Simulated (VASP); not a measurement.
# LiZn3 (P1) in VASP: notebook

LiZn3 is run at these levels: r2SCAN; tasks: single point.

Everything below comes from runs of VASP 6.6.1. Logs are shortened: lines on timing, memory, paths and dates and some standing lists are left out, and cuts for length are marked.

## Step 1: The cell of the first run

The typed cell holds 4 atoms: a = 4.214 Å, b = 4.293 Å, c = 4.197 Å, α = 60.44°, β = 61.40°, γ = 60.68°.

## Step 2: Single point, r2SCAN

The input, POSCAR:

```
LiZn3
1.0
   -0.0359099498      2.9464328456      3.0120830624
    3.0378300072     -0.0570246409      3.0331977535
    3.0026288721      2.9323464016     -0.0218334891
Li Zn
1 3
Direct
    0.9925100000      0.9960900000      0.9999700000
    0.2347100000      0.2415000000      0.3119300000
    0.7284500000      0.7558400000      0.7037900000
    0.4233400000      0.5277200000      0.5339900000
```

The input, INCAR.step1:

```
  PREC = Accurate
  ENCUT = 520
  ISMEAR = -1
  SIGMA = 0.1
  LREAL = False
  LASPH = True
  NELM = 100
  NBANDS = 28
  GGA = PE
  ALGO = Normal
  EDIFF = 1E-4
  LWAVE = True
  LCHARG = False
```

The input, INCAR.step2:

```
  PREC = Accurate
  ENCUT = 520
  EDIFF = 1E-7
  ISMEAR = -1
  SIGMA = 0.1
  LREAL = False
  LASPH = True
  NELM = 100
  ALGO = Normal
  ISIF = 2
  LWAVE = False
  LCHARG = True
  METAGGA = R2SCAN
  LMIXTAU = True
  LELF = True
  LVHAR = True
  NBANDS = 28
  ISTART = 1
```

The input, KPOINTS:

```
regular mesh
0
Gamma
  5 5 5
```

Potentials or basis: VASP PAW PBE potentials, release 64 (Li_sv, Zn).

Started as:

```console
$ cat potpaw_PBE.64/Li_sv/POTCAR potpaw_PBE.64/Zn/POTCAR > POTCAR
$ cp INCAR.step1 INCAR
$ mpirun -np 1 vasp_std > vasp.out
$ cp INCAR.step2 INCAR
$ mpirun -np 1 vasp_std > vasp.out
```

OUTCAR:

```text
PREC = Accurate
   ENCUT = 520
   EDIFF = 1E-7
   ISMEAR = -1
   LREAL = False
   LASPH = True
   NELM = 100
   ISIF = 2
   METAGGA = R2SCAN
   ISTART = 1

 ion  position               nearest neighbor table
   1  0.993  0.996  1.000-   2 2.39   3 2.45   3 2.58   2 2.66   2 2.67   3 2.68   2 2.75   3 2.75

   2  0.235  0.242  0.312-   1 2.39   4 2.41   4 2.53   3 2.65   1 2.66   1 2.67   4 2.70   1 2.75
                             3 2.78   4 2.83   3 3.04
   3  0.728  0.756  0.704-   4 2.43   4 2.43   1 2.45   1 2.58   2 2.65   1 2.68   4 2.74   1 2.75
                             2 2.78   4 2.89   2 3.04
   4  0.423  0.528  0.534-   2 2.41   3 2.43   3 2.43   2 2.53   2 2.70   3 2.74   2 2.83   3 2.89

  LATTYP: Found a triclinic cell.
 ALAT       =     7.4190418719
 B/A-ratio  =     1.0090833887
 C/A-ratio  =     1.4987461523
 COS(alpha) =     0.0009091155
 COS(beta)  =     0.5337629624
 COS(gamma) =     0.8414684139

  Lattice vectors:

 A1 = (   3.1089410921,  -5.9928285290,   3.0761459337)
 A2 = (   6.1115699642,  -3.0604821274,   3.0543124446)
 A3 = (  -5.9700566091,  -8.8540638457,   3.0986982208)

Analysis of symmetry for initial positions (statically):
=====================================================================
 Subroutine PRICEL returns:
 Original cell was already a primitive cell.

 Routine SETGRP: Setting up the symmetry group for a
 triclinic supercell.

 Subroutine GETGRP returns: Found  1 space group operations
 (whereof  1 operations were pure point group operations)
 out of a pool of  2 trial point group operations.

The static configuration has the point symmetry C_1 .

Analysis of symmetry for dynamics (positions and initial velocities):
=====================================================================
 Subroutine PRICEL returns:
 Original cell was already a primitive cell.

 Routine SETGRP: Setting up the symmetry group for a
 triclinic supercell.

 Subroutine GETGRP returns: Found  1 space group operations
 (whereof  1 operations were pure point group operations)
 out of a pool of  2 trial point group operations.

The dynamic configuration has the point symmetry C_1 .

 Subroutine INISYM returns: Found  1 space group operations
 (whereof  1 operations are pure point group operations),
 and found     1 'primitive' translations

----------------------------------------------------------------------------------------

                                     Primitive cell

  volume of cell :      54.6969

  direct lattice vectors                    reciprocal lattice vectors
    -0.035909950  2.946432846  3.012083062    -0.162589499  0.167722370  0.165991013
     3.037830007 -0.057024641  3.033197754     0.162656420 -0.165336311  0.163671888
     3.002628872  2.932346402 -0.021833489     0.166533690  0.169280497 -0.163605515

  length of vectors
     4.213715749  4.293244877  4.197012302     0.286564400  0.283869149  0.288368030

  position of ions in fractional coordinates (direct lattice)
     0.992510000  0.996090000  0.999970000
     0.234710000  0.241500000  0.311930000
     0.728450000  0.755840000  0.703790000
     0.423340000  0.527720000  0.533990000

  ion indices of the primitive-cell ions
   primitive index   ion index
                 1           1
                 2           2
                 3           3
                 4           4

----------------------------------------------------------------------------------------

 KPOINTS: regular mesh

Automatic generation of k-mesh.
 Grid dimensions read from file:
 generate k-points for:    5    5    5

 Generating k-lattice:

  Cartesian coordinates                     Fractional coordinates (reciprocal lattice)
    -0.032517900  0.033544474  0.033198203     0.200000000  0.000000000 -0.000000000
     0.032531284 -0.033067262  0.032734378     0.000000000  0.200000000  0.000000000
     0.033306738  0.033856099 -0.032721103     0.000000000 -0.000000000  0.200000000

  Length of vectors
     0.057312880  0.056773830  0.057673606

  Shift w.r.t. Gamma in fractional coordinates (k-lattice)
     0.000000000  0.000000000  0.000000000

 Subroutine IBZKPT returns following result:
 ===========================================

 Found     63 irreducible k-points:

 Following reciprocal coordinates:
            Coordinates               Weight
  0.000000  0.000000  0.000000      1.000000
  0.200000  0.000000  0.000000      2.000000
  0.400000  0.000000  0.000000      2.000000
  0.000000  0.200000 -0.000000      2.000000
  0.200000  0.200000 -0.000000      2.000000
  0.400000  0.200000 -0.000000      2.000000
[... 16 lines left out ...]
 -0.200000  0.200000  0.200000      2.000000
 -0.000000  0.400000  0.200000      2.000000
 [... further k-points ...]
   k-points           NKPTS =     63   k-points in BZ     NKDIM =     63   number of bands    NBANDS=     28
   number of dos      NEDOS =    301   number of ions     NIONS =      4
   total plane-waves  NPLWV =  32768
   dimension x,y,z NGX =    32 NGY =   32 NGZ =   32
   dimension x,y,z NGXF=    64 NGYF=   64 NGZF=   64
   ions per type =               1   3
   NGX,Y,Z   is equivalent  to a cutoff of  12.63, 12.39, 12.68 a.u.
   NGXF,Y,Z  is equivalent  to a cutoff of  25.25, 24.78, 25.35 a.u.
 SYSTEM =  unknown system
   PREC   = accura    normal or accurate (medium, high low for compatibility)
   ISTART =      1    job   : 0-new  1-cont  2-samecut
   ICHARG =      0    charge: 1-file 2-atom 10-const
   ISPIN  =      1    spin polarized calculation?
   LNONCOLLINEAR =      F non collinear calculations
   LSORBIT =      F    spin-orbit coupling
   LASPH  =      T    aspherical Exc in radial PAW
   ENCUT  =  520.0 eV  38.22 Ry    6.18 a.u.   7.83  7.98  7.80*2*pi/ulx,y,z
   NELM   =    100;   NELMIN=  2; NELMDL=  0     # of ELM steps
   EDIFF  = 0.1E-06   stopping-criterion for ELM
   LREAL  =      F    real-space projection
   EDIFFG = 0.1E-05   stopping-criterion for IOM
   NSW    =      0    number of steps for IOM
   IBRION =     -1    ionic relax: 0-MD 1-quasi-New 2-CG
   NFREE  =      0    steps in history (QN), initial steepest desc. (CG)
   ISIF   =      2    stress and relaxation
   ISYM   =      2    0-nonsym 1-usesym 2-fastsym
   POTIM  = 0.5000    time-step for ionic-motion
   TEBEG  =    0.0;   TEEND  =   0.0 temperature during run
   PSTRESS=    0.0 pullay stress
   NELECT =      39.0000    total number of electrons
   NUPDOWN=      -1.0000    fix difference up-down
   EMIN   =  10.00;   EMAX   =-10.00  energy-range for DOS
   EFERMI =   0.00;   METHOD = LEGACY
   ISMEAR =    -1;   SIGMA  =   0.10  broadening in eV -4-tet -1-fermi 0-gaus
   EFERMI_NEDOS =   21; number of points for ismear=-14 and -15
   IALGO  =     38    algorithm
   IMIX   =      4    mixing-type and parameters
     AMIX     =   0.40;   BMIX     =  1.00
     AMIX_MAG =   1.60;   BMIX_MAG =  1.00
  volume/ion in A,a.u.               =      13.67        92.28
  Fermi-wavevector in a.u.,A,eV,Ry     =   1.462544  2.763806 29.103318  2.139034
  Thomas-Fermi vector in A             =   2.578744
   LORBIT       =      0    0 simple, 1 ext, 2 COOP (PROOUT), +10 PAW based schemes
   METAGGA = R2SCAN    functional components
   LHFCALC =     F    Hartree Fock is set to
   AEXX    =    0.0000 exact exchange contribution
   IVDW    =     0    specifies the selected vdW correction
   LEPSILON=     F    determine dielectric tensor
   LRPA    =     F    only Hartree local field effects (RPA)
 non-spin polarized calculation
  energy-cutoff  :      520.00
  volume of cell :       54.70
 maximum number of plane-waves:      1484
   NGX = 15   NGY = 15   NGZ = 15

 number of electron      38.9999989 magnetization

 Free energy of the ion-electron system (eV)
  ---------------------------------------------------
  ext. energy  EPLUGINS =         0.00000000
  ---------------------------------------------------
  free energy    TOTEN  =       -29.49425922 eV

  energy without entropy =      -29.45979953  energy(sigma->0) =      -29.47702938

 E-fermi :   2.9638     XC(G=0): -12.1479

 val. band max:        2.9418599392   @ k =   0.2000  -0.4000   0.2000
 cond. band min:       2.9914376794   @ k =   0.2000   0.2000  -0.0000
 fundamental gap:      0.0495777401
 Fermi energy:         2.9637685397

 k-point     1 :       0.0000    0.0000    0.0000
  band No.  band energies     occupation
      1     -44.7876      2.00000
      2      -7.1997      2.00000
      3      -5.5071      2.00000
      4      -5.4916      2.00000
      5      -5.2206      2.00000
      6      -5.2163      2.00000
[... 20 lines left out ...]
     27       9.5595      0.00000
     28       9.9184      0.00000

 k-point     2 :       0.2000    0.0000    0.0000
  band No.  band energies     occupation
      1     -44.7875      2.00000
      2      -6.7566      2.00000
      3      -5.5039      2.00000
      4      -5.4512      2.00000
      5      -5.3077      2.00000
      6      -5.2107      2.00000
[... 20 lines left out ...]
     27      10.6785      0.00000
     28      12.5087      0.00000

 k-point     3 :       0.4000    0.0000    0.0000
  band No.  band energies     occupation
      1     -44.7873      2.00000
      2      -5.8828      2.00000
      3      -5.4951      2.00000
      4      -5.3281      2.00000
      5      -5.2438      2.00000
      6      -5.1918      2.00000
[... 20 lines left out ...]
     27      13.2821      0.00000
     28      16.0006      0.00000

 k-point     4 :       0.0000    0.2000   -0.0000
  band No.  band energies     occupation
      1     -44.7875      2.00000
      2      -6.7606      2.00000
      3      -5.5084      2.00000
      4      -5.4328      2.00000
      5      -5.3015      2.00000
      6      -5.2386      2.00000
[... 578 lines left out ...]
     27      13.1225      0.00000
     28      16.8704      0.00000

 k-point    23 :      -0.2000    0.2000    0.2000
  band No.  band energies     occupation
      1     -44.7872      2.00000
      2      -5.9787      2.00000
      3      -5.4935      2.00000
      4      -5.3793      2.00000
      5      -5.2821      2.00000
      6      -5.1527      2.00000
[... 20 lines left out ...]
     27      13.9860      0.00000
     28      15.6278      0.00000

 k-point    24 :      -0.0000    0.4000    0.2000
  band No.  band energies     occupation
      1     -44.7873      2.00000
      2      -5.8944      2.00000
      3      -5.4966      2.00000
      4      -5.3789      2.00000
      5      -5.3101      2.00000
      6      -5.2401      2.00000
[... 20 lines left out ...]
     27      13.8245      0.00000
     28      15.5764      0.00000

 [... further k-points ...]

------------------------ aborting loop because EDIFF is reached ----------------------------------------

  FORCE on cell =-STRESS in cart. coord.  units (eV):
  Direction    XX          YY          ZZ          XY          YZ          ZX
  --------------------------------------------------------------------------------------
  -------------------------------------------------------------------------------------
  Total        1.0498774      1.4164617      1.2028392      0.6373273      0.5007311     -0.1725787
  in kB       30.7529271     41.4908871     35.2334711     18.6685423     14.6673769     -5.0551617
  external PRESSURE =      35.8257618 kB  Pullay stress =       0.0000000 kB

 VOLUME and BASIS-vectors are now :
 -----------------------------------------------------------------------------
  energy-cutoff  :      520.00
  volume of cell :       54.70
      direct lattice vectors                 reciprocal lattice vectors
    -0.035909950  2.946432846  3.012083062    -0.162589499  0.167722370  0.165991013
     3.037830007 -0.057024641  3.033197754     0.162656420 -0.165336311  0.163671888
     3.002628872  2.932346402 -0.021833489     0.166533690  0.169280497 -0.163605515

 POSITION                                       TOTAL-FORCE (eV/Angst)
 -----------------------------------------------------------------------------------
      5.99285      5.79982      5.98903         0.239729     -0.038746     -0.158568
      1.66182      1.59247      1.43267        -0.556988     -1.018136      0.008432
      4.38318      4.16698      4.47140         0.842206      0.462621     -0.137504
      3.19130      2.78309      2.86416        -0.524947      0.594260      0.287640
 -----------------------------------------------------------------------------------
    total drift:                                0.060429      0.028655      0.025449

  FREE ENERGIE OF THE ION-ELECTRON SYSTEM (eV)
  ---------------------------------------------------
  free  energy   TOTEN  =       -29.4942592230 eV

  energy  without entropy=      -29.4597995325  energy(sigma->0) =      -29.47702938
```

Wall time 5 min (1 thread of Intel Xeon Platinum 8259CL at 2.50GHz (Skylake/Cascade Lake), shared host); peak memory 0.22 GiB.

What came out:

- Free energy: -29.4943 eV
- Largest force: 1.161 eV/Å
- Band gap on the k mesh: zero (an odd number of electrons rules out a gap without spin polarisation)

Forces on the atoms (eV/Å):
```
Li   0.240 -0.039 -0.159
Zn  -0.557 -1.018  0.008
Zn   0.842  0.463 -0.138
Zn  -0.525  0.594  0.288
```

Levels at points of the mesh, in eV from the Fermi level:
```tsv
k point	band 17	band 18	band 19	band 20	band 21	band 22	band 23	band 24
(0.00, 0.00, 0.00)	-7.29	2.20	2.67	3.02	3.33	3.59	3.75	3.95
```

Caveat: the k points lie up to 0.36 Å⁻¹ apart, too coarse for converged energies and pressures of a metal; the cutoff is under 1.25 times the usual one of these potentials, so pressure, stress and relaxed cells hold a basis-set (Pulay) error; the PAW data sets were made with another functional, which shifts forces and pressure a little.

## Step 3: Single point, r2SCAN

This run uses another cell than the first one, of 13.74 Å³/atom.

The input, POSCAR:

```
LiZn3
1.0
   -0.0359700000      2.9513600000      3.0171200000
    3.0429100000     -0.0571200000      3.0382700000
    3.0076500000      2.9372500000     -0.0218700000
Li Zn
1 3
Direct
    0.9925100000      0.9960900000      0.9999700000
    0.2347100000      0.2415000000      0.3119300000
    0.7284500000      0.7558400000      0.7037900000
    0.4233400000      0.5277200000      0.5339900000
```

The input, INCAR.step1:

```
ALGO     = Normal         # electronic algorithm
EDIFF    = 1E-4           # SCF threshold, eV
ENCUT    = 520            # plane-wave cutoff, eV
GGA      = PE             # functional
ISMEAR   = -1             # smearing method
LASPH    = True           # aspherical terms in the spheres
LCHARG   = False          # write CHGCAR
LREAL    = False          # projectors in reciprocal space
LWAVE    = True           # write WAVECAR
NBANDS   = 28             # bands
NELM     = 60             # most SCF steps
PREC     = Accurate       # precision mode
SIGMA    = 0.1            # smearing width, eV
```

The input, INCAR.step2:

```
ALGO     = Normal         # electronic algorithm
EDIFF    = 1E-6           # SCF threshold, eV
ENCUT    = 520            # plane-wave cutoff, eV
ISIF     = 2              # what is computed and relaxed
ISMEAR   = -1             # smearing method
ISTART   = 1            
LASPH    = True           # aspherical terms in the spheres
LCHARG   = True           # write CHGCAR
LELF     = True           # ELF
LMIXTAU  = True         
LREAL    = False          # projectors in reciprocal space
LVHAR    = True         
LWAVE    = False          # write WAVECAR
METAGGA  = R2SCAN         # meta-GGA
NBANDS   = 28             # bands
NELM     = 60             # most SCF steps
PREC     = Accurate       # precision mode
SIGMA    = 0.1            # smearing width, eV
```

The input, KPOINTS:

```
k-points
0
Gamma
  5 5 5
```

Potentials or basis: VASP PAW PBE potentials, release 64 (Li_sv, Zn).

Started as:

```console
$ cat potpaw_PBE.64/Li_sv/POTCAR potpaw_PBE.64/Zn/POTCAR > POTCAR
$ cp INCAR.step1 INCAR
$ mpirun -np 1 vasp_std > vasp.out
$ cp INCAR.step2 INCAR
$ mpirun -np 1 vasp_std > vasp.out
```

Wall time 4.5 min (1 thread of Intel Xeon Platinum 8259CL at 2.50GHz (Skylake/Cascade Lake), shared host); peak memory 0.23 GiB.

Results (log left out):

| Property | Result |
| --- | --- |
| Free energy | -29.5002 eV |
| Largest force | 1.138 eV/Å |
| Band gap on the k mesh | zero (an odd number of electrons rules out a gap without spin polarisation) |

Forces in eV/Å, atoms in the order of the input:
```
Li   0.236 -0.039 -0.153
Zn  -0.547 -0.998  0.011
Zn   0.824  0.456 -0.138
Zn  -0.513  0.581  0.280
```

Levels at points of the mesh, in eV from the Fermi level:
| k point | band 16 | band 17 | band 18 | band 19 | band 20 | band 21 | band 22 | band 23 | band 24 | band 25 |
| --- | --- | --- | --- | --- | --- | --- | --- | --- | --- | --- |
| (0.00, 0.00, 0.00) | -7.31 | -7.29 | 2.19 | 2.66 | 3.01 | 3.32 | 3.58 | 3.73 | 3.93 | 5.81 |

Caveat: the k points lie up to 0.36 Å⁻¹ apart, too coarse for converged energies and pressures of a metal; the cutoff is under 1.25 times the usual one of these potentials, so pressure, stress and relaxed cells hold a basis-set (Pulay) error; the PAW data sets were made with another functional, which shifts forces and pressure a little.
